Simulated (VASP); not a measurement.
# Y2C (R-3m) in VASP: further runs, part 2 of 3

VASP 6.6.1. Earlier steps stand in the parts before.

### 3 Electric field gradients, PBEsol (zz strain of +1 %)

INCAR

```
SYSTEM = Y2C
  ALGO = Normal
  EDIFF = 1E-8
  ENCUT = 520
  GGA = PS
  ISIF = 2
  ISMEAR = -1
  LASPH = .True.
  LCHARG = .False.
  LEFG = .True.
  LREAL = .False.
  LWAVE = .False.
  NBANDS = 20
  NELM = 80
  PREC = Accurate
  SIGMA = 0.05
```

KPOINTS

```
k-points
0
Gamma
  11 11 11
  0 0 0
```

POSCAR

```
Y2C
1.0
    1.8124192369      1.0464007343      6.0478800000
   -1.8124192369      1.0464007343      6.0478800000
    0.0000000000     -2.0928014686      6.0478800000
Y C
2 1
Direct
    0.2579300000      0.2579300000      0.2579300000
    0.7420700000      0.7420700000      0.7420700000
    0.0000000000      0.0000000000      0.0000000000
```

Potentials or basis: VASP PAW PBE potentials, release 64 (Y_sv, C).

The run is started by

```bash
$ cat potpaw_PBE.64/Y_sv/POTCAR potpaw_PBE.64/C/POTCAR > POTCAR
$ mpirun -np 1 vasp_std > vasp.out
```

OUTCAR:

```text
SYSTEM = Y2C
   EDIFF = 1E-8
   ENCUT = 520
   GGA = PS
   ISIF = 2
   ISMEAR = -1
   LASPH = .True.
   LREAL = .False.
   NELM = 80
   PREC = Accurate

 ion  position               nearest neighbor table
   1  0.258  0.258  0.258-   3 2.50   3 2.50   3 2.50   2 3.44   2 3.44   2 3.44   2 3.92   2 3.92
                             2 3.92
   2  0.742  0.742  0.742-   3 2.50   3 2.50   3 2.50   1 3.44   1 3.44   1 3.44   1 3.92   1 3.92
                             1 3.92
   3  0.000  0.000  0.000-   2 2.50   1 2.50   2 2.50   2 2.50   1 2.50   1 2.50

  LATTYP: Found a trigonal (rhomboedric) cell.
 ALAT       =     6.3997398761
 COS(alpha) =     0.8395932359

  Lattice vectors:

 A1 = (   1.8124192369,   1.0464007343,   6.0478800000)
 A2 = (  -1.8124192369,   1.0464007343,   6.0478800000)
 A3 = (   0.0000000000,  -2.0928014686,   6.0478800000)

Analysis of symmetry for initial positions (statically):
=====================================================================
 Subroutine PRICEL returns:
 Original cell was already a primitive cell.

 Routine SETGRP: Setting up the symmetry group for a
 trigonal (rhombohedral) supercell.

 Subroutine GETGRP returns: Found 12 space group operations
 (whereof 12 operations were pure point group operations)
 out of a pool of 12 trial point group operations.

The static configuration has the point symmetry D_3d.

Analysis of symmetry for dynamics (positions and initial velocities):
=====================================================================
 Subroutine PRICEL returns:
 Original cell was already a primitive cell.

 Routine SETGRP: Setting up the symmetry group for a
 trigonal (rhombohedral) supercell.

 Subroutine GETGRP returns: Found 12 space group operations
 (whereof 12 operations were pure point group operations)
 out of a pool of 12 trial point group operations.

The dynamic configuration has the point symmetry D_3d.

 Subroutine INISYM returns: Found 12 space group operations
 (whereof 12 operations are pure point group operations),
 and found     1 'primitive' translations

----------------------------------------------------------------------------------------

                                     Primitive cell

  volume of cell :      68.8194

  direct lattice vectors                    reciprocal lattice vectors
     1.812419237  1.046400734  6.047880000     0.275874362  0.159276137  0.055115732
    -1.812419237  1.046400734  6.047880000    -0.275874362  0.159276137  0.055115732
     0.000000000 -2.092801469  6.047880000     0.000000000 -0.318552274  0.055115732

  length of vectors
     6.399739876  6.399739876  6.399739876     0.323285161  0.323285161  0.323285161

  position of ions in fractional coordinates (direct lattice)
     0.257930000  0.257930000  0.257930000
     0.742070000  0.742070000  0.742070000
[... 85 lines left out ...]
   ISIF   =      2    stress and relaxation
   ISYM   =      2    0-nonsym 1-usesym 2-fastsym
   POTIM  = 0.5000    time-step for ionic-motion
   TEBEG  =    0.0;   TEEND  =   0.0 temperature during run
   PSTRESS=    0.0 pullay stress
   NELECT =      26.0000    total number of electrons
   NUPDOWN=      -1.0000    fix difference up-down
   EMIN   =  10.00;   EMAX   =-10.00  energy-range for DOS
   EFERMI =   0.00;   METHOD = LEGACY
   ISMEAR =    -1;   SIGMA  =   0.05  broadening in eV -4-tet -1-fermi 0-gaus
   EFERMI_NEDOS =   21; number of points for ismear=-14 and -15
   IALGO  =     38    algorithm
   IMIX   =      4    mixing-type and parameters
     AMIX     =   0.40;   BMIX     =  1.00
     AMIX_MAG =   1.60;   BMIX_MAG =  1.00
  volume/ion in A,a.u.               =      22.94       154.81
  Fermi-wavevector in a.u.,A,eV,Ry     =   1.183484  2.236460 19.056775  1.400633
  Thomas-Fermi vector in A             =   2.319717
   LORBIT       =      0    0 simple, 1 ext, 2 COOP (PROOUT), +10 PAW based schemes
   GGA     = PS    functional components
   LHFCALC =     F    Hartree Fock is set to
   AEXX    =    0.0000 exact exchange contribution
   IVDW    =     0    specifies the selected vdW correction
   LEPSILON=     F    determine dielectric tensor
   LRPA    =     F    only Hartree local field effects (RPA)
 non-spin polarized calculation
  energy-cutoff  :      520.00
  volume of cell :       68.82
 maximum number of plane-waves:      1867
   NGX = 23   NGY = 23   NGZ = 23

 number of electron      26.0000000 magnetization

 Free energy of the ion-electron system (eV)
  ---------------------------------------------------
  ext. energy  EPLUGINS =         0.00000000
  ---------------------------------------------------
  free energy    TOTEN  =       -24.23248673 eV

  energy without entropy =      -24.20768037  energy(sigma->0) =      -24.22008355

 E-fermi :   3.1270     XC(G=0):  -9.9479

 val. band max:        3.1243404783   @ k =  -0.3636  -0.3636   0.0909
 cond. band min:       3.1272742294   @ k =  -0.1818   0.3636   0.1818
 fundamental gap:      0.0029337511
 Fermi energy:         3.1269605633

 k-point     1 :       0.0000    0.0000    0.0000
  band No.  band energies     occupation
      1     -38.8064      2.00000
      2     -38.7386      2.00000
      3     -19.1650      2.00000
      4     -18.6546      2.00000
      5     -18.6546      2.00000
      6     -18.5865      2.00000
[... 541 lines left out ...]
     19       7.8742      0.00000
     20       8.7630      0.00000

 [... further k-points ...]

------------------------ aborting loop because EDIFF is reached ----------------------------------------

  FORCE on cell =-STRESS in cart. coord.  units (eV):
  Direction    XX          YY          ZZ          XY          YZ          ZX
  --------------------------------------------------------------------------------------
  -------------------------------------------------------------------------------------
  Total       -1.6964046     -1.6964046     -1.3921194      0.0000000     -0.0000000      0.0000000
  in kB      -39.4937984    -39.4937984    -32.4097706      0.0000000     -0.0000000      0.0000000
  external PRESSURE =     -37.1324558 kB  Pullay stress =       0.0000000 kB

 VOLUME and BASIS-vectors are now :
 -----------------------------------------------------------------------------
  energy-cutoff  :      520.00
  volume of cell :       68.82
      direct lattice vectors                 reciprocal lattice vectors
     1.812419237  1.046400734  6.047880000     0.275874362  0.159276137  0.055115732
    -1.812419237  1.046400734  6.047880000    -0.275874362  0.159276137  0.055115732
     0.000000000 -2.092801469  6.047880000     0.000000000 -0.318552274  0.055115732

 POSITION                                       TOTAL-FORCE (eV/Angst)
 -----------------------------------------------------------------------------------
      0.00000      0.00000      4.67979         0.000000      0.000000      0.690753
      0.00000      0.00000     13.46385         0.000000     -0.000000     -0.690753
      0.00000      0.00000      0.00000         0.000000     -0.000000      0.000000
 -----------------------------------------------------------------------------------
    total drift:                                0.000000      0.000000     -0.000000

  FREE ENERGIE OF THE ION-ELECTRON SYSTEM (eV)
  ---------------------------------------------------
  free  energy   TOTEN  =       -24.2324867345 eV

  energy  without entropy=      -24.2076803732  energy(sigma->0) =      -24.22008355

 Electric field gradients (V/A^2)
---------------------------------------------------------------------
 ion       V_xx      V_yy      V_zz      V_xy      V_xz      V_yz
---------------------------------------------------------------------
   1       7.514     7.514   -15.027     0.000    -0.000    -0.000
   2       7.514     7.514   -15.027     0.000    -0.000    -0.000
   3      -3.851    -3.851     7.703     0.000    -0.000    -0.000
---------------------------------------------------------------------

 Electric field gradients after diagonalization (V/A^2)
 (convention: |V_zz| > |V_xx| > |V_yy|)
----------------------------------------------------------------------
 ion       V_xx      V_yy      V_zz     asymmetry (V_yy - V_xx)/ V_zz
----------------------------------------------------------------------
   1       7.514     7.514   -15.027       0.000
   2       7.514     7.514   -15.027       0.000
   3      -3.851    -3.851     7.703       0.000
----------------------------------------------------------------------

           NMR quadrupolar parameters

 Cq : quadrupolar parameter    Cq=e*Q*V_zz/h
 eta: asymmetry parameters     (V_yy - V_xx)/ V_zz
 Q  : nuclear electric quadrupole moment in mb (millibarn)
----------------------------------------------------------------------
 ion       Cq(MHz)       eta       Q (mb)
----------------------------------------------------------------------
   1      -0.036       0.000       1.000
   2      -0.036       0.000       1.000
   3       0.019       0.000       1.000
----------------------------------------------------------------------
```

OSZICAR:

```text
N       E                     dE             d eps       ncg     rms          rms(c)
DAV:   1     0.107659060969E+03    0.10766E+03   -0.13271E+04  5840   0.125E+03
DAV:   2    -0.197884125927E+02   -0.12745E+03   -0.12396E+03  7436   0.279E+02
DAV:   3    -0.293445248377E+02   -0.95561E+01   -0.94699E+01  9600   0.522E+01
DAV:   4    -0.297573512140E+02   -0.41283E+00   -0.41167E+00  8156   0.987E+00
DAV:   5    -0.297658877801E+02   -0.85366E-02   -0.85350E-02  8316   0.133E+00    0.403E+01
DAV:   6    -0.244504968511E+02    0.53154E+01   -0.41899E+01  6636   0.230E+01    0.343E+01
DAV:   7    -0.242586205727E+02    0.19188E+00   -0.28680E+00  7176   0.735E+00    0.218E+01
DAV:   8    -0.242438544657E+02    0.14766E-01   -0.39357E-01  7736   0.368E+00    0.412E+00
DAV:   9    -0.242333000094E+02    0.10554E-01   -0.10318E-01  7600   0.148E+00    0.119E+00
DAV:  10    -0.242325046660E+02    0.79534E-03   -0.60144E-03  7600   0.451E-01    0.384E-01
DAV:  11    -0.242324880606E+02    0.16605E-04   -0.68872E-04  8552   0.169E-01    0.100E-01
DAV:  12    -0.242324869116E+02    0.11490E-05   -0.10931E-04  8844   0.660E-02    0.128E-02
DAV:  13    -0.242324873262E+02   -0.41464E-06   -0.36932E-06  8148   0.118E-02    0.142E-02
DAV:  14    -0.242324866736E+02    0.65267E-06   -0.16068E-06  7124   0.693E-03    0.138E-03
DAV:  15    -0.242324867150E+02   -0.41391E-07   -0.86763E-08  6296   0.164E-03    0.136E-03
DAV:  16    -0.242324867541E+02   -0.39156E-07   -0.64764E-09  4732   0.620E-04    0.224E-04
DAV:  17    -0.242324867353E+02    0.18782E-07   -0.15391E-09  4548   0.287E-04    0.881E-05
DAV:  18    -0.242324867345E+02    0.89040E-09   -0.43922E-10  4476   0.120E-04
   1 F= -.24232487E+02 E0= -.24220084E+02  d E =-.248064E-01
```

stdout:

```text
POSCAR found type information on POSCAR Y C
 POSCAR found :  2 types and       3 ions
 scaLAPACK will be used
 -----------------------------------------------------------------------------
|                                                                             |
|                                                                             |
|     You enforced a specific xc type in the INCAR file but a different       |
|     I HOPE YOU KNOW WHAT YOU ARE DOING!                                     |
|                                                                             |
 -----------------------------------------------------------------------------

 LDA part: xc-table for (Slater+PW92), standard interpolation
 POSCAR, INCAR and KPOINTS ok, starting setup
 FFT: planning ... GRIDC
 FFT: planning ... GRID_SOFT
 FFT: planning ... GRID
 WAVECAR not read
 entering main loop
ion   1

ion   2

ion   3
```

It took 6.2 min on 1 thread of AMD EPYC 9R45 (Zen 5), shared host; peak memory 0.43 GiB.

Results:

| Quantity | Value |
| --- | --- |
| Free energy | -24.2325 eV |
| Pressure | -3.7 GPa |
| Largest force | 0.691 eV/Å |
| Band gap on the k mesh | zero (bands 13 and 14 overlap by 0.30 eV) |
| Largest electric field gradient by atom | Y -15.0; C +7.7 V/Å² |

Forces in eV/Å, atoms in the order of the input:
```
Y    0.000  0.000  0.691
Y    0.000  0.000 -0.691
C    0.000  0.000  0.000
```

Levels at points of the mesh, in eV from the Fermi level:
```tsv
k point	band 11	band 12	band 13	band 14	band 15	band 16
(0.00, 0.00, 0.00)	-1.91	-1.18	-1.18	2.15	2.15	2.18
```

Electric field gradients, principal values (V/Å²):
| atom | least | middle | greatest (by size) |
| --- | --- | --- | --- |
| 1 Y | 7.514 | 7.514 | -15.027 |
| 2 Y | 7.514 | 7.514 | -15.027 |
| 3 C | -3.851 | -3.851 | 7.703 |

Caveat: the cell differs from its parent crystal (zz strain of +1 %); the cell stands under tension; without QUAD_EFG the Cq values of the log hold for a quadrupole moment of 1 mb, not for the nuclei; the PAW data sets were made with another functional, which shifts forces and pressure a little.

### 4 Electric field gradients, PBEsol (21.35 Å³/atom)

This run uses another cell than the first one, of 21.35 Å³/atom.

INCAR

```
PREC = Accurate
ENCUT = 520
EDIFF = 1E-8
ISMEAR = -1
SIGMA = 0.05
LREAL = False
LASPH = True
NELM = 80
ALGO = Normal
ISIF = 2
LWAVE = False
LCHARG = False
GGA = PS
LEFG = True
NBANDS = 20
```

KPOINTS

```
Automatic mesh
0
Gamma
  11 11 11
```

POSCAR

```
Y2C
1.0
    1.7754207076      1.0250396235      5.8657616190
   -1.7754207076      1.0250396235      5.8657616190
    0.0000000000     -2.0500792469      5.8657616190
Y C
2 1
Direct
    0.2579300000      0.2579300000      0.2579300000
    0.7420700000      0.7420700000      0.7420700000
    0.0000000000      0.0000000000      0.0000000000
```

Potentials or basis: VASP PAW PBE potentials, release 64 (Y_sv, C).

The run is started by

```bash
$ cat potpaw_PBE.64/Y_sv/POTCAR potpaw_PBE.64/C/POTCAR > POTCAR
$ mpirun -np 1 vasp_std > vasp.out
```

OUTCAR:

```text
PREC = Accurate
   ENCUT = 520
   EDIFF = 1E-8
   ISMEAR = -1
   LREAL = False
   LASPH = True
   NELM = 80
   ISIF = 2
   GGA = PS

 ion  position               nearest neighbor table
   1  0.258  0.258  0.258-   3 2.44   3 2.44   3 2.44   2 3.35   2 3.35   2 3.35   2 3.81   2 3.81
                             2 3.81
   2  0.742  0.742  0.742-   3 2.44   3 2.44   3 2.44   1 3.35   1 3.35   1 3.35   1 3.81   1 3.81
                             1 3.81
   3  0.000  0.000  0.000-   2 2.44   2 2.44   1 2.44   1 2.44   2 2.44   1 2.44

  LATTYP: Found a trigonal (rhomboedric) cell.
 ALAT       =     6.2136932890
 COS(alpha) =     0.8367200222

[... 776 lines left out ...]
 Electric field gradients (V/A^2)
---------------------------------------------------------------------
 ion       V_xx      V_yy      V_zz      V_xy      V_xz      V_yz
---------------------------------------------------------------------
   1       8.908     8.908   -17.816     0.000    -0.000    -0.000
   2       8.908     8.908   -17.816    -0.000    -0.000    -0.000
   3      -3.615    -3.615     7.230     0.000    -0.000    -0.000
---------------------------------------------------------------------

 Electric field gradients after diagonalization (V/A^2)
 (convention: |V_zz| > |V_xx| > |V_yy|)
----------------------------------------------------------------------
 ion       V_xx      V_yy      V_zz     asymmetry (V_yy - V_xx)/ V_zz
----------------------------------------------------------------------
   1       8.908     8.908   -17.816       0.000
   2       8.908     8.908   -17.816       0.000
   3      -3.615    -3.615     7.230       0.000
----------------------------------------------------------------------

           NMR quadrupolar parameters

 Cq : quadrupolar parameter    Cq=e*Q*V_zz/h
 eta: asymmetry parameters     (V_yy - V_xx)/ V_zz
 Q  : nuclear electric quadrupole moment in mb (millibarn)
----------------------------------------------------------------------
 ion       Cq(MHz)       eta       Q (mb)
----------------------------------------------------------------------
   1      -0.043       0.000       1.000
   2      -0.043       0.000       1.000
   3       0.017       0.000       1.000
----------------------------------------------------------------------
```

stdout:

```text
POSCAR found type information on POSCAR Y C
 POSCAR found :  2 types and       3 ions
 scaLAPACK will be used
 -----------------------------------------------------------------------------
|                                                                             |
|                                                                             |
|     You enforced a specific xc type in the INCAR file but a different       |
|     I HOPE YOU KNOW WHAT YOU ARE DOING!                                     |
|                                                                             |
 -----------------------------------------------------------------------------

 LDA part: xc-table for (Slater+PW92), standard interpolation
 POSCAR, INCAR and KPOINTS ok, starting setup
 FFT: planning ... GRIDC
 FFT: planning ... GRID_SOFT
 FFT: planning ... GRID
 WAVECAR not read
 entering main loop
ion   1

ion   2

ion   3
```

It took 6.8 min on 1 thread of Intel Xeon Platinum 8259CL at 2.50GHz (Skylake/Cascade Lake), shared host; peak memory 0.46 GiB.

What came out:

```yaml
Free_energy: -24.2523 eV
Pressure: 2.4 GPa
Largest_force: 0.064 eV/Å
Band_gap_on_the_k_mesh: zero (bands 13 and 14 overlap by 0.31 eV)
Largest_electric_field_gradient_by_atom: Y -17.8; C +7.2 V/Å²
```

Forces on the atoms (eV/Å):
```
Y    0.000  0.000  0.064
Y    0.000  0.000 -0.064
C    0.000  0.000  0.000
```

Electric field gradients, principal values (V/Å²):
```csv
atom,least,middle,greatest (by size)
1 Y,8.908,8.908,-17.816
2 Y,8.908,8.908,-17.816
3 C,-3.615,-3.615,7.230
```

Caveat: without QUAD_EFG the Cq values of the log hold for a quadrupole moment of 1 mb, not for the nuclei; the PAW data sets were made with another functional, which shifts forces and pressure a little.

(Part 2 of 3 ends here.)
